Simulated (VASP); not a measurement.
Set up this calculation in VASP 6.6.1, as the native input.

```yaml
Task: single point
Functional: PBE
Potentials_or_basis: VASP PAW PBE potentials, release 64 (Ni)
Cutoff: 520 eV
k_mesh: 1 × 1 × 15
Occupations: gaussian, width 0.05 eV
Spin: collinear spin, typed start
Starting_moments: "[1.5, 1.5] μB"
Dipole_correction: no
Further_INCAR_settings: ALGO = Normal; EDIFF = 1e-07; NBANDS = 21
```

The structure of Ni lies in POSCAR:

```
Ni
1.0
    9.0000000000      0.0000000000      0.0000000000
    0.0000000000      9.3000000000      0.0000000000
    0.0000000000      0.0000000000      4.3511226288
Ni
2
Direct
    0.5000000000      0.5000000000     -0.0174969430
    0.5000000000      0.5000000000      0.4824969430
```

The input as run:

INCAR

```
SYSTEM = Ni
  ALGO = Normal
  EDIFF = 1E-7
  ENCUT = 520
  GGA = PE
  ISIF = 2
  ISMEAR = 0
  ISPIN = 2
  LASPH = .True.
  LCHARG = .False.
  LMAXMIX = 4
  LORBIT = 11
  LREAL = .False.
  LWAVE = .False.
  MAGMOM = 1.5 1.5
  NBANDS = 21
  NELM = 150
  PREC = Accurate
  SIGMA = 0.05
```

KPOINTS

```
k-points
0
Gamma
  1 1 15
  0 0 0
```

Potentials or basis: VASP PAW PBE potentials, release 64 (Ni).

Launch:

```bash
$ cat potpaw_PBE.64/Ni/POTCAR > POTCAR
$ mpirun -np 1 vasp_std > vasp.out
```

It gave:

```yaml
Band_gap_on_the_k_mesh: none (metal or under the smearing width)
Net_moment: 2.27 μB per cell
Site_moments: Ni +1.11 μB
Valence_electrons_inside_the_program's_atomic_spheres: Ni 9.02
```

Run time: 100 s on 1 thread of Intel(R) Xeon(R) 6975P-C (Granite Rapids), on a shared host, peak memory 0.54 GiB.
